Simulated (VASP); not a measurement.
**SrClF: NMR shieldings**

Wanted: the shieldings and field gradients at the nuclei of SrClF. The cell has space group P4/nmm. The start is a cell from a database of measured crystal structures.

Method: LDA; plane waves and PAW (Sr_sv, Cl, F), in the first sound run; inputs show where later runs differ, in VASP 6.6.1.

### 1. Starting point

The structure is tetragonal, space group P4/nmm (No. 129). Conventional cell: a = 4.126 Å, b = 4.126 Å, c = 6.958 Å, α = 90.00°, β = 90.00°, γ = 90.00°. Nearest to Sr lie 4 F at 2.49 Å and 6 Cl at 3.07 to 3.89 Å. Cl has 6 Sr at 3.07 to 3.89 Å nearest. Nearest to F lie 4 Sr at 2.49 Å. Farther neighbours and most contacts between anions are not listed.

As a file:

```cif
data_structure
_symmetry_space_group_name_H-M 'P4/nmm:1'
_symmetry_Int_Tables_number 129
_cell_length_a 4.1259
_cell_length_b 4.1259
_cell_length_c 6.9579
_cell_angle_alpha 90.000
_cell_angle_beta 90.000
_cell_angle_gamma 90.000
_cell_volume 118.44
loop_
_atom_site_label
_atom_site_type_symbol
_atom_site_symmetry_multiplicity
_atom_site_Wyckoff_symbol
_atom_site_fract_x
_atom_site_fract_y
_atom_site_fract_z
_atom_site_occupancy
Sr1 Sr 2 c 0.50000 0.00000 0.20150 1
Cl1 Cl 2 c 0.50000 0.00000 0.64290 1
F1 F 2 a 0.00000 0.00000 0.00000 1
```

### 2. Ground state

The next steps need an insulator, so the gap is checked first.

INCAR

```
SYSTEM = SrClF
PREC = Accurate
ENCUT = 520
EDIFF = 1E-07
NELM = 100
ISMEAR = 0
SIGMA = 0.01
LREAL = .FALSE.
ALGO = Normal
GGA = CA
NBANDS = 30
LORBIT = 11
LWAVE = .FALSE.
LCHARG = .FALSE.
KPAR = 2
```

POSCAR

```
SrClF
1.0
    4.1259000000      0.0000000000      0.0000000000
    0.0000000000      4.1259000000      0.0000000000
    0.0000000000      0.0000000000      6.9579000000
Sr Cl F
2 2 2
Direct
    0.5000000000      0.0000000000      0.2015000000
    0.0000000000      0.5000000000      0.7985000000
    0.5000000000      0.0000000000      0.6429000000
    0.0000000000      0.5000000000      0.3571000000
    0.0000000000      0.0000000000      0.0000000000
    0.5000000000      0.5000000000      0.0000000000
```

KPOINTS

```
Automatic mesh
0
Gamma
6 6 4
0 0 0
```

PAW data sets: Sr_sv, Cl and F (PBE family, release 64).

Run with:

```console
> mpirun -np 2 vasp_std
```

The log of the run:

```text
[banner, memory and clock lines left out]
running    2 mpi-ranks, on    1 nodes
 distrk:  each k-point on    1 cores,    2 groups
 distr:  one band on    1 cores,    1 groups

 POSCAR found type information on POSCAR SrClF
 POSCAR found :  3 types and       6 ions
|                                                                             |
|               ----> ADVICE to this user running VASP <----                  |
|                                                                             |
|     You enforced a specific xc type in the INCAR file but a different       |
|     [... a line on the potential file left out ...]
|     I HOPE YOU KNOW WHAT YOU ARE DOING!                                     |
|                                                                             |

 LDA part: xc-table for (Slater(with rela. corr.)+CA(PZ))
 , standard interpolation
 POSCAR, INCAR and KPOINTS ok, starting setup
 FFT: planning ... GRIDC
 FFT: planning ... GRID_SOFT
 FFT: planning ... GRID
 WAVECAR not read
 entering main loop
       N       E                     dE             d eps       ncg     rms          rms(c)
DAV:   1     0.318695896936E+03    0.31870E+03   -0.24052E+04  1800   0.148E+03
DAV:   2    -0.126886072378E+02   -0.33138E+03   -0.32012E+03  2368   0.323E+02
DAV:   3    -0.342335843971E+02   -0.21545E+02   -0.21477E+02  2582   0.801E+01
DAV:   4    -0.348776930806E+02   -0.64411E+00   -0.64317E+00  2688   0.119E+01
DAV:   5    -0.348932166135E+02   -0.15524E-01   -0.15522E-01  2310   0.150E+00    0.222E+01
DAV:   6    -0.333513137563E+02    0.15419E+01   -0.68869E+00  2088   0.136E+01    0.172E+01
DAV:   7    -0.332573217328E+02    0.93992E-01   -0.59060E-01  2450   0.434E+00    0.645E+00
DAV:   8    -0.332354250332E+02    0.21897E-01   -0.48898E-02  2606   0.155E+00    0.446E-01
DAV:   9    -0.332356151835E+02   -0.19015E-03   -0.12121E-02  2504   0.594E-01    0.251E-01
DAV:  10    -0.332355578912E+02    0.57292E-04   -0.19374E-03  2136   0.253E-01    0.855E-02
DAV:  11    -0.332355226571E+02    0.35234E-04   -0.30544E-04  2384   0.104E-01    0.574E-02
DAV:  12    -0.332355178032E+02    0.48539E-05   -0.46365E-05  2394   0.388E-02    0.221E-02
DAV:  13    -0.332355176061E+02    0.19711E-06   -0.60174E-06  2200   0.154E-02    0.809E-03
DAV:  14    -0.332355172570E+02    0.34903E-06   -0.30238E-06  2154   0.114E-02    0.273E-03
DAV:  15    -0.332355172799E+02   -0.22872E-07   -0.34344E-07  1912   0.330E-03
   1 F= -.33235517E+02 E0= -.33235517E+02  d E =-.528693E-72
```

Elapsed: 54 s, on 2 MPI ranks of AMD EPYC 7R43, shared host; peak memory 0.42 GiB; 1.8 min of CPU time.

Lines that name or quote the potential files are left out of all logs, and their timing lines are given in words.

OUTCAR, selected parts (step 2):

```text
ion  position               nearest neighbor table
   1  0.500  0.000  0.202-   5 2.49   6 2.49   6 2.49   5 2.49   3 3.07   4 3.11   4 3.11   4 3.11
                             4 3.11   3 3.89   2 4.05   2 4.05   2 4.05   2 4.05   2 5.08   2 5.08
   2  0.000  0.500  0.798-   5 2.49   6 2.49   5 2.49   6 2.49   4 3.07   3 3.11   3 3.11   3 3.11
                             3 3.11   4 3.89   1 4.05   1 4.05   1 4.05   1 4.05   1 5.08   1 5.08
   3  0.500  0.000  0.643-   1 3.07   2 3.11   2 3.11   2 3.11   2 3.11   1 3.89
   4  0.000  0.500  0.357-   2 3.07   1 3.11   1 3.11   1 3.11   1 3.11   2 3.89
   5  0.000  0.000  0.000-   1 2.49   2 2.49   2 2.49   1 2.49
   6  0.500  0.500  0.000-   1 2.49   2 2.49   1 2.49   2 2.49

  LATTYP: Found a simple tetragonal cell.
 ALAT       =     4.1259000000
 C/A-ratio  =     1.6863956955

 Subroutine GETGRP returns: Found 16 space group operations
 (whereof  8 operations were pure point group operations)

The static configuration has the point symmetry D_2d.
 The point group associated with its full space group is D_4h.

 Found     30 irreducible k-points:

   k-points           NKPTS =     30   k-points in BZ     NKDIM =     30   number of bands    NBANDS=     30

   dimension x,y,z NGX =    32 NGY =   32 NGZ =   54
   dimension x,y,z NGXF=    64 NGYF=   64 NGZF=  108

   ENCUT  =  520.0 eV  38.22 Ry    6.18 a.u.   7.67  7.67 12.94*2*pi/ulx,y,z

   NELECT =      48.0000    total number of electrons

 k-points in reciprocal lattice and weights: Automatic mesh
   0.00000000  0.00000000  0.00000000       0.007
   0.16666667  0.00000000  0.00000000       0.028
   0.33333333  0.00000000  0.00000000       0.028
   0.50000000  0.00000000  0.00000000       0.014
   0.16666667  0.16666667  0.00000000       0.028
   0.33333333  0.16666667  0.00000000       0.056
   0.50000000  0.16666667  0.00000000       0.028
   0.33333333  0.33333333  0.00000000       0.028
   0.50000000  0.33333333  0.00000000       0.028
[...]
0.50000000  0.33333333  0.50000000       0.028
   0.50000000  0.50000000  0.50000000       0.007

 average (electrostatic) potential at core
       1 -37.2128       2 -37.2128       3 -92.7122       4 -92.7122       5 -76.4513
       6 -76.4513

 E-fermi :   0.2840

 k-point     1 :       0.0000    0.0000    0.0000
  band No.  band energies     occupation
    ...
     20      -0.8154      2.00000
     21      -0.8154      2.00000
     22       0.1149      2.00000
     23       0.1588      2.00000
     24       0.1588      2.00000
     25       5.7646      0.00000
     26       5.9299      0.00000
     27       7.2871      0.00000
     28       7.6913      0.00000
     29       7.8542      0.00000
    ...

 k-point     2 :       0.1667    0.0000    0.0000
  band No.  band energies     occupation
    ...
     20      -0.9069      2.00000
     21      -0.7950      2.00000
     22      -0.1463      2.00000
     23       0.0458      2.00000
     24       0.0862      2.00000
     25       6.2625      0.00000
     26       6.5355      0.00000
     27       7.3889      0.00000
     28       7.6940      0.00000
     29       8.1049      0.00000
    ...

 k-point     3 :       0.3333    0.0000    0.0000
  band No.  band energies     occupation
    ...
     20      -1.0393      2.00000
     21      -0.7039      2.00000
     22      -0.3301      2.00000
     23      -0.2192      2.00000
     24      -0.0124      2.00000
     25       7.1784      0.00000
     26       7.2049      0.00000
     27       7.5402      0.00000
     28       7.6649      0.00000
     29       7.7246      0.00000
    ...

  Total       -3.0674087     -3.0674087     -2.9450414      0.0000000      0.0000000     -0.0000000
  in kB      -41.4922175    -41.4922175    -39.8369806      0.0000000      0.0000000     -0.0000000
  external PRESSURE =     -40.9404719 kB  Pullay stress =       0.0000000 kB

  energy-cutoff  :      520.00
  volume of cell :      118.44
      direct lattice vectors                 reciprocal lattice vectors
     4.125900000  0.000000000  0.000000000     0.242371361  0.000000000  0.000000000
     0.000000000  4.125900000  0.000000000     0.000000000  0.242371361  0.000000000
     0.000000000  0.000000000  6.957900000     0.000000000  0.000000000  0.143721525

 POSITION                                       TOTAL-FORCE (eV/Angst)
 -----------------------------------------------------------------------------------
      2.06295      0.00000      1.40202         0.000000     -0.000000     -0.190888
      0.00000      2.06295      5.55588         0.000000      0.000000      0.190888
      2.06295      0.00000      4.47323        -0.000000     -0.000000      0.061315
      0.00000      2.06295      2.48467        -0.000000     -0.000000     -0.061315
      0.00000      0.00000      0.00000         0.000000     -0.000000     -0.000000
      2.06295      2.06295      0.00000         0.000000      0.000000     -0.000000
 -----------------------------------------------------------------------------------
    total drift:                                0.000000     -0.000000     -0.000000

  FREE ENERGIE OF THE ION-ELECTRON SYSTEM (eV)
  ---------------------------------------------------
  free  energy   TOTEN  =       -33.2355172799 eV

  energy  without entropy=      -33.2355172799  energy(sigma->0) =      -33.23551728

 total charge
# of ion       s       p       d       tot
------------------------------------------
    1        1.994   5.725   0.178   7.898
    2        1.994   5.725   0.178   7.898
    3        1.574   3.517   0.000   5.091
    4        1.574   3.517   0.000   5.091
    5        1.725   4.349   0.000   6.074
    6        1.725   4.349   0.000   6.074
--------------------------------------------------
tot         10.587  27.182   0.357  38.126

[... 3 further parts left out ...]
```

The gap is read on the k-mesh alone, so it is an upper bound where the band edges lie off the mesh. The PAW data sets were made with PBE, though LDA sets exist; this is a small mismatch.

This step gave:

```yaml
free_energy_toten: -33.24 eV
fermi_energy: 0.284 eV
pressure: -4.094 GPa
gap_on_the_k_mesh: 5.606 eV
least_direct_gap_on_the_k_mesh: 5.606 eV
```

The cell has a gap of 5.61 eV on this mesh and a pressure of -4.1 GPa, which holds the misfit of the given cell and coordinates with this functional, and any error of cutoff, mesh and data sets. Spin-orbit coupling is left out, which can shift or reorder these edges. Forces of up to 0.19 eV/Å remain in these settings, with PBE data sets under LDA.

[end of part 1 of 5]

[Lines on the potential files, build, host, timing and source positions are cut from VASP's logs without a mark.]

[Logs are printed without paths, hosts, clocks, repeated set-up lines and the standing remarks that a program may print on its own settings, such as how far it seeks lower states.]

[Hosts, paths, dates, database ids (printed as entryN), source tags and the programs' standing remarks are cut or masked in the printed files.]
